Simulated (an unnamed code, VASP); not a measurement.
## HfS2 in two plane-wave programs

Aim: how closely do two programs agree when they are given the same cell, functional and k mesh? The cell is taken from a series of runs on this material, whose earlier steps may have relaxed, scaled, displaced or heated it; both programs get it as it stands.

Program: the unnamed code. Level of theory: plane waves, with VASP 6.6.1 beside it; PBEsol with D3(BJ). Results are calculated unless marked as measured.

## (1) The structure

Symmetry: P-3m1, No. 164, trigonal system. The conventional cell has a = 3.540 Å, b = 3.540 Å, c = 5.544 Å, α = 90.00°, β = 90.00°, γ = 120.00°. S has 3 Hf at 2.51 Å nearest. Nearest to Hf lie 6 S at 2.51 Å. Farther neighbours and most contacts between anions are not listed.

## (2) the unnamed code: zone-centre phonons, PBEsol with D3(BJ)

The unnamed code runs on its PAW soft_1 files.

Second derivatives magnify differences that forces hide, and they need a tight electronic threshold.

Input file input.yaml:

```yaml
crystal:
  lattice:
    - [3.5400223982, 0.0, 0.0]
    - [-1.7700111991, 3.0657493268, 0.0]
    - [0.0, 0.0, 5.5444960543]
  atoms:
    - { symbol: S, position: [0.6666666667, 0.3333333333, 0.7362525028] }
    - { symbol: S, position: [0.3333333333, 0.6666666667, 0.2637474972] }
    - { symbol: Hf, position: [0.0, 0.0, 0.0] }
kpoints:
  mp_grid: { grid: [15, 15, 8] }
hamiltonian:
  xc: pbesol
  dispersion: d3bj
  pseudopotentials: { kind: paw, paw: { folder: soft_1 }, xc_functional: pbe }
scf:
  occupations: { method: fixed }
output:
  eigenvalues: true
phonons:
  method: dfpt
  dielectric: true
  rigid_motions: translations
```

Command:

```sh
$ dft run input.yaml --threads 4 --pin off --max-ram 10240MiB --backend cpu --events-out ev --progress --plain --runs-dir out
```

Numbers of over 12 decimals in the logs are rounded to 6 here.

What it wrote:

```text
Engine: dft, x86_64-unknown-linux-gnu
Pseudopotentials: kind: paw
Pseudopotential: S, paw, valence charge 6, recommended cutoff 420 eV (normal), soft_1/S.paw
Pseudopotential: Hf, paw, valence charge 26, recommended cutoff 420 eV (normal), soft_1/Hf.paw
Functional definition: PBEsol
  exchange = pbesol_x
  correlation = pbesol_c
Crystal: 3 atoms, lattice volume = 60.173 Å³
Basis set: ecut = 420 eV, 1153 PW (Γ), exchange–correlation on 48×48×80 points (8 copies of the dense FFT grid, shifted against one another)
Bands: 23, of which v1, the nominal top of the filled ones, is band 19 counted from 1 (18 counted from 0)
Symmetry: 12 space group operations
k-points: 488 of 1800 (irreducible under 2 space group operations, time reversal used)
Non-local potential: S, projectors of the file, l = 0: 2, l = 1: 2, l = 2: 1
Non-local potential: Hf, projectors of the file, l = 0: 3, l = 1: 2, l = 2: 2, l = 3: 3
PAW form: soft (Blöchl's): semilocal exchange-correlation on the pseudo side does not see the compensation charge
PAW frozen core: S, regenerated for the run's functional, and the local potential with it (the file was generated under x = pbe(κ = 0.804, μ = 0.219515), c = pbe(β = 0.066725))
PAW frozen core: Hf, regenerated for the run's functional, and the local potential with it (the file was generated under x = pbe(κ = 0.804, μ = 0.219515), c = pbe(β = 0.066725))
PAW one-centre angular grid: S, 110 points (default); XC on 64 Gauss nodes
PAW one-centre angular grid: Hf, 590 points (default); XC on 64 Gauss nodes
Initial density: superposition of atomic densities (chi_scale 0.1, normalization cell, long waves kept (reshape's long-wave potential 0.05 eV rms))
Initial wavefunctions: pseudopotential atomic-orbital guess
Functional: x = pbesol(κ = 0.804, μ = 0.123457), c = pbesol(β = 0.046)
SCF iter   1: F=—  HF=-17376.336495 eV  |F-HF|=—  |Δ(HF+E_count)|=         —  Δρ=7.04e-2  dr2=9.57e0  ethr=3.10e-3  ⟨swp⟩=4.7  Hψ=44409  notcnv=0  defer=920
preconditioner: auto → Resta (q_TF=auto, 2.527 Å⁻¹)  ε∞=5.4  [insulator: Δε(μ)=0.006 eV  Ē_g=12.443 eV  n_scr=22 (ndim 8)  ℏωp=26.2 eV  f_vac=0.004  ε∞_Penn≈5.4]
SCF iter   2: F=—  HF=-17374.559065 eV  |F-HF|=—  |Δ(HF+E_count)|=    1.78e0  Δρ=2.51e-2  dr2=6.61e-1  ethr=3.10e-3  ⟨swp⟩=3.1  Hψ=25998  notcnv=0  defer=849
SCF iter   3: F=—  HF=-17374.357823 eV  |F-HF|=—  |Δ(HF+E_count)|=   2.01e-1  Δρ=1.30e-2  dr2=1.49e-1  ethr=1.74e-3  ⟨swp⟩=2.0  Hψ=19455  notcnv=0  defer=944
SCF iter   4: F=—  HF=-17374.320969 eV  |F-HF|=—  |Δ(HF+E_count)|=   3.69e-2  Δρ=6.20e-3  dr2=2.42e-2  ethr=3.91e-4  ⟨swp⟩=2.0  Hψ=21515  notcnv=0  defer=946
SCF iter   5: F=—  HF=-17374.319031 eV  |F-HF|=—  |Δ(HF+E_count)|=   1.94e-3  Δρ=2.05e-3  dr2=2.31e-3  ethr=6.38e-5  ⟨swp⟩=2.0  Hψ=19301  notcnv=0  defer=967
SCF iter   6: F=—  HF=-17374.319488 eV  |F-HF|=—  |Δ(HF+E_count)|=   4.56e-4  Δρ=4.06e-4  dr2=1.18e-4  ethr=6.07e-6  ⟨swp⟩=2.4  Hψ=19138  notcnv=0  defer=971
SCF iter   7: F=—  HF=-17374.319619 eV  |F-HF|=—  |Δ(HF+E_count)|=   1.31e-4  Δρ=1.09e-4  dr2=1.31e-5  ethr=3.10e-7  ⟨swp⟩=2.0  Hψ=20459  notcnv=0  defer=622
SCF iter   8: F=—  HF=-17374.319628 eV  |F-HF|=—  |Δ(HF+E_count)|=   8.96e-6  Δρ=2.75e-5  dr2=4.75e-7  ethr=3.44e-8  ⟨swp⟩=2.0  Hψ=18513  notcnv=0  defer=257
SCF iter   9: F=—  HF=-17374.319628 eV  |F-HF|=—  |Δ(HF+E_count)|=   5.64e-7  Δρ=7.87e-6  dr2=4.81e-8  ethr=1.25e-9  ⟨swp⟩=2.0  Hψ=19790  notcnv=0  defer=61
SCF iter  10: F=—  HF=-17374.319629 eV  |F-HF|=—  |Δ(HF+E_count)|=   4.57e-8  Δρ=1.85e-6  dr2=2.69e-9  ethr=1.27e-10  ⟨swp⟩=2.0  Hψ=18700  notcnv=0  defer=61
SCF iter  11: F=—  HF=-17374.319629 eV  |F-HF|=—  |Δ(HF+E_count)|=   2.28e-9  Δρ=4.34e-7  dr2=1.95e-10  ethr=7.08e-12  ⟨swp⟩=2.0  Hψ=18565  notcnv=0  defer=61
SCF iter  12: F=-17374.319629 eV  HF=-17374.319629 eV  |F-HF|=7.28e-12  |Δ(HF+E_count)|=  1.46e-11  Δρ=9.23e-8  dr2=6.80e-12  ethr=1.00e-12  ⟨swp⟩=10.9  Hψ=77025  notcnv=0
SCF 1 converged in 12 iterations: F = -17374.319629 eV  dr2 = 6.80e-12
  greatest PAW one-centre occupation: 0.998 electrons in one spin orbital (limit 2), on the Hf atom at site 2 (counted from 0), in its partial waves of l = 0
NSCF: frozen V_eff on 12 k-points
DFPT response loops at Γ: preconditioner auto → Resta (q_TF=auto, 2.527 Å⁻¹)  ε∞=12.2 (no band partly filled); β = 1.00, the filter's whole step (`scf.mixing.beta` (0.50) is not read by the response loops at its default; to damp them type it under 1.00, their step now; it binds the ground state too); Broyden in place of MSR1
── the response to a field inside a basis, on 16×16×8 k-points: an SCF that follows is theirs, and a resumed run solves both again ──
Bands: 20, of which v1, the nominal top of the filled ones, is band 19 counted from 1 (18 counted from 0)
k-points: 544 of 2048 (irreducible under 4 space group operations)
Initial density: handed on by an earlier stage of this run
Initial wavefunctions: pseudopotential atomic-orbital guess (no wavefunctions were taken with the density)
Eigensolver: Dense (544 Hₖ)
SCF iter   1: F=—  HF=-17374.315522 eV  |F-HF|=—  |Δ(HF+E_count)|=         —  Δρ=9.45e-5  dr2=7.58e-7  ethr=1.00e-1
preconditioner: auto → Resta (q_TF=auto, 2.527 Å⁻¹)  ε∞=8.0  [insulator: Δε(μ)=0.508 eV  Ē_g=9.908 eV  n_scr=22 (ndim 8)  ℏωp=26.2 eV  f_vac=0.017  ε∞_Penn≈8.0]
SCF iter   2: F=—  HF=-17374.315521 eV  |F-HF|=—  |Δ(HF+E_count)|=   9.93e-7  Δρ=6.98e-5  dr2=1.43e-6  ethr=2.00e-9
SCF iter   3: F=—  HF=-17374.315521 eV  |F-HF|=—  |Δ(HF+E_count)|=   3.91e-8  Δρ=3.41e-5  dr2=1.91e-7  ethr=2.00e-9
SCF iter   4: F=-17374.315521 eV  HF=-17374.315521 eV  |F-HF|=1.30e-8  |Δ(HF+E_count)|=   9.22e-8  Δρ=1.39e-5  dr2=3.81e-8  ethr=5.04e-10
SCF 1 converged in 4 iterations: F = -17374.315521 eV  dr2 = 3.81e-8
DFPT response loops at Γ: preconditioner auto → Resta (q_TF=auto, 2.527 Å⁻¹)  ε∞=10.9 (no band partly filled); β = 1.00, the filter's whole step (`scf.mixing.beta` (0.50) is not read by the response loops at its default; to damp them type it under 1.00, their step now; it binds the ground state too); Broyden in place of MSR1
SCF converged after 12 iterations
Free energy (F): -17374.319629 eV
Harris-Foulkes:  -17374.319629 eV  (|F-HF|=7.28e-12)
Internal energy: -17374.319629 eV  (E = F + TS)
E sigma→0 (E₀):  -17374.319629 eV
Fermi energy:    10.392974 eV
--- Per-component energies (eV) ---
  E_band       = -170.437919
  E_kinetic    = 619.529777
  E_local      = -8957.583362  (includes V_loc(G=0)·N_el)
  E_nonlocal   = 137.465005
  E_hartree    = 4266.837817
  E_xc         = -441.222922
  E_vxc        = -420.592223  (∫ρ·V_xc dr)
  E_paw        = -8761.859777  (= ΣΔE_a)
  E_vpaw       = -82.932768  (= ΣTr[D̂ρ^β])
  E_aug_tail   = 0.000083  (compensation charges beyond the density's cutoff)
  E_ewald      = -4237.839577
  E_disp       = -1.021628  (pairwise vdW)
  E_core_change = 1.374955  (= ΣΔE_core)
  E_smearing   = -0.000000  (= −TS)
  E_closure    = -0.000000  (closes the sum)
  Σ components = -17374.319629   (vs F -17374.319629, Δ=0.00e0)
--- Band table (eV; the first three rows and the last of 488) ---
  k-point 0: bands = [... 15 lower, 7.1806, 10.0768, 10.0768, 10.3930, 11.9776, 11.9776, 12.4282, 15.2005]
  k-point 1: bands = [... 15 lower, 7.1931, 10.0019, 10.0317, 10.0317, 11.9643, 11.9643, 12.5644, 15.3090]
  k-point 2: bands = [... 15 lower, 7.2243, 9.1627, 9.9257, 9.9257, 11.9317, 11.9317, 12.7346, 15.5874]
  k-point 487: bands = [... 15 lower, 6.7975, 7.3602, 7.7212, 8.5950, 12.3594, 13.0859, 14.4196, 15.4117]
--- Phonons (Γ-DFPT): 4 representative perturbations + reference, on 488 of 1800 k-points (Σ response iterations 14) ---
  k mesh reduced under 2 symmetry operations, with k and −k counted as one. Each operation leaves every solved perturbation unchanged. A smaller set is not considered because the run solves the response to a homogeneous field
  ASR residual: 5.951e-5 → 0.000e0 eV/Å²; symmetrization residual: 1.035e-5 eV/Å²
  pairwise dispersion correction: d3bj (s6 = 1.0, s8 = 2.9491, a1 = 0.4466, a2_bohr = 6.1742), with the weights of each atom's references fixed at the reference crystal's, and the forces and stress that the weights' published response gives there kept as a pressure on the atom's counted neighbours (hamiltonian.dispersion)
  ASR residual per site (eV/Å²): 5.95e-5 5.95e-5 4.53e-5
  Γ frequencies (cm⁻¹): 0.00 0.00 0.00 161.02 161.02 264.42 264.42 313.61 343.24
  ε∞ (high-frequency dielectric tensor):
       12.479267    -0.000000     0.000000
        0.000000    12.479267    -0.000000
        0.000000     0.000000     7.691335
  ε⁰ (static dielectric tensor: ions relaxed, cell fixed):
       43.381763     0.000000     0.000000
        0.000000    43.381763    -0.000000
        0.000000    -0.000000     8.606431
  ε⁰ − ε∞ (ionic part):
       30.902495     0.000000     0.000000
        0.000000    30.902495    -0.000000
        0.000000    -0.000000     0.915096
  softest optical mode at Γ: 161.02 cm⁻¹; the repairs (sum rule, projections) moved no ω² at Γ by more than (1.14 cm⁻¹)²
  Born effective charges Z* (e; rows j = field, columns β = displacement):
    site 0:
        -3.39923    0.00000   -0.00000
        -0.00000   -3.39923   -0.00000
        -0.00000   -0.00000   -1.13929
    site 1:
        -3.39923    0.00000   -0.00000
        -0.00000   -3.39923   -0.00000
        -0.00000   -0.00000   -1.13929
    site 2:
         6.79846   -0.00000    0.00000
         0.00000    6.79846    0.00000
         0.00000    0.00000    2.27858
  Z* charge neutrality: 1.746e-3 e pre-enforcement
  solved inside a basis spanned on kpoints, on 16×16×8 k-points, its susceptibility summed on 20×20×10: ε∞ is read to err by 4.0e-2, Z* by 3.0e-2 e (field_mesh: kpoints solves on kpoints); Z* is corrected for what the basis lacks
  optical modes at Γ without the LO–TO term, one row a degenerate level:
      ω (cm⁻¹)  modes    IR ((D/Å)²/amu)
        161.02      2            45.2082
        264.42      2             0.0000
        313.61      1             2.5392
        343.24      1             0.0000
  optical modes at Γ + LO–TO along q̂ = [1.0000, 0.0000, 0.0000]:
      ω (cm⁻¹)  modes    IR ((D/Å)²/amu)
        161.02      1            22.6041
        264.42      2             0.0000
[...]
optical modes at Γ + LO–TO along q̂ = [0.0000, 1.0000, 0.0000]:
      ω (cm⁻¹)  modes    IR ((D/Å)²/amu)
[...]
264.42      2             0.0000
        300.22      1            22.6041
        313.61      1             2.5392
        343.24      1             0.0000
  optical modes at Γ + LO–TO along q̂ = [0.0000, 0.0000, 1.0000]:
      ω (cm⁻¹)  modes    IR ((D/Å)²/amu)
        161.02      2            45.2082
        264.42      2             0.0000
        331.74      1             2.5392
        343.24      1             0.0000
```

It took 2.6 min on 4 threads of Intel Xeon Platinum 8375C at 2.90GHz (Ice Lake), shared host; peak memory 2.8 GiB.

(Continued in part 2 of 2.)

[Lines on the potential files, build, host, timing and source positions are cut from VASP's logs without a mark.]

[Logs are printed without paths, hosts, clocks, repeated set-up lines and the standing remarks that a program may print on its own settings, such as how far it seeks lower states.]

[Hosts, paths, dates, database ids (printed as entryN), source tags and the programs' standing remarks are cut or masked in the printed files.]

[VASP runs that did not converge can be left out without a line of their own.]
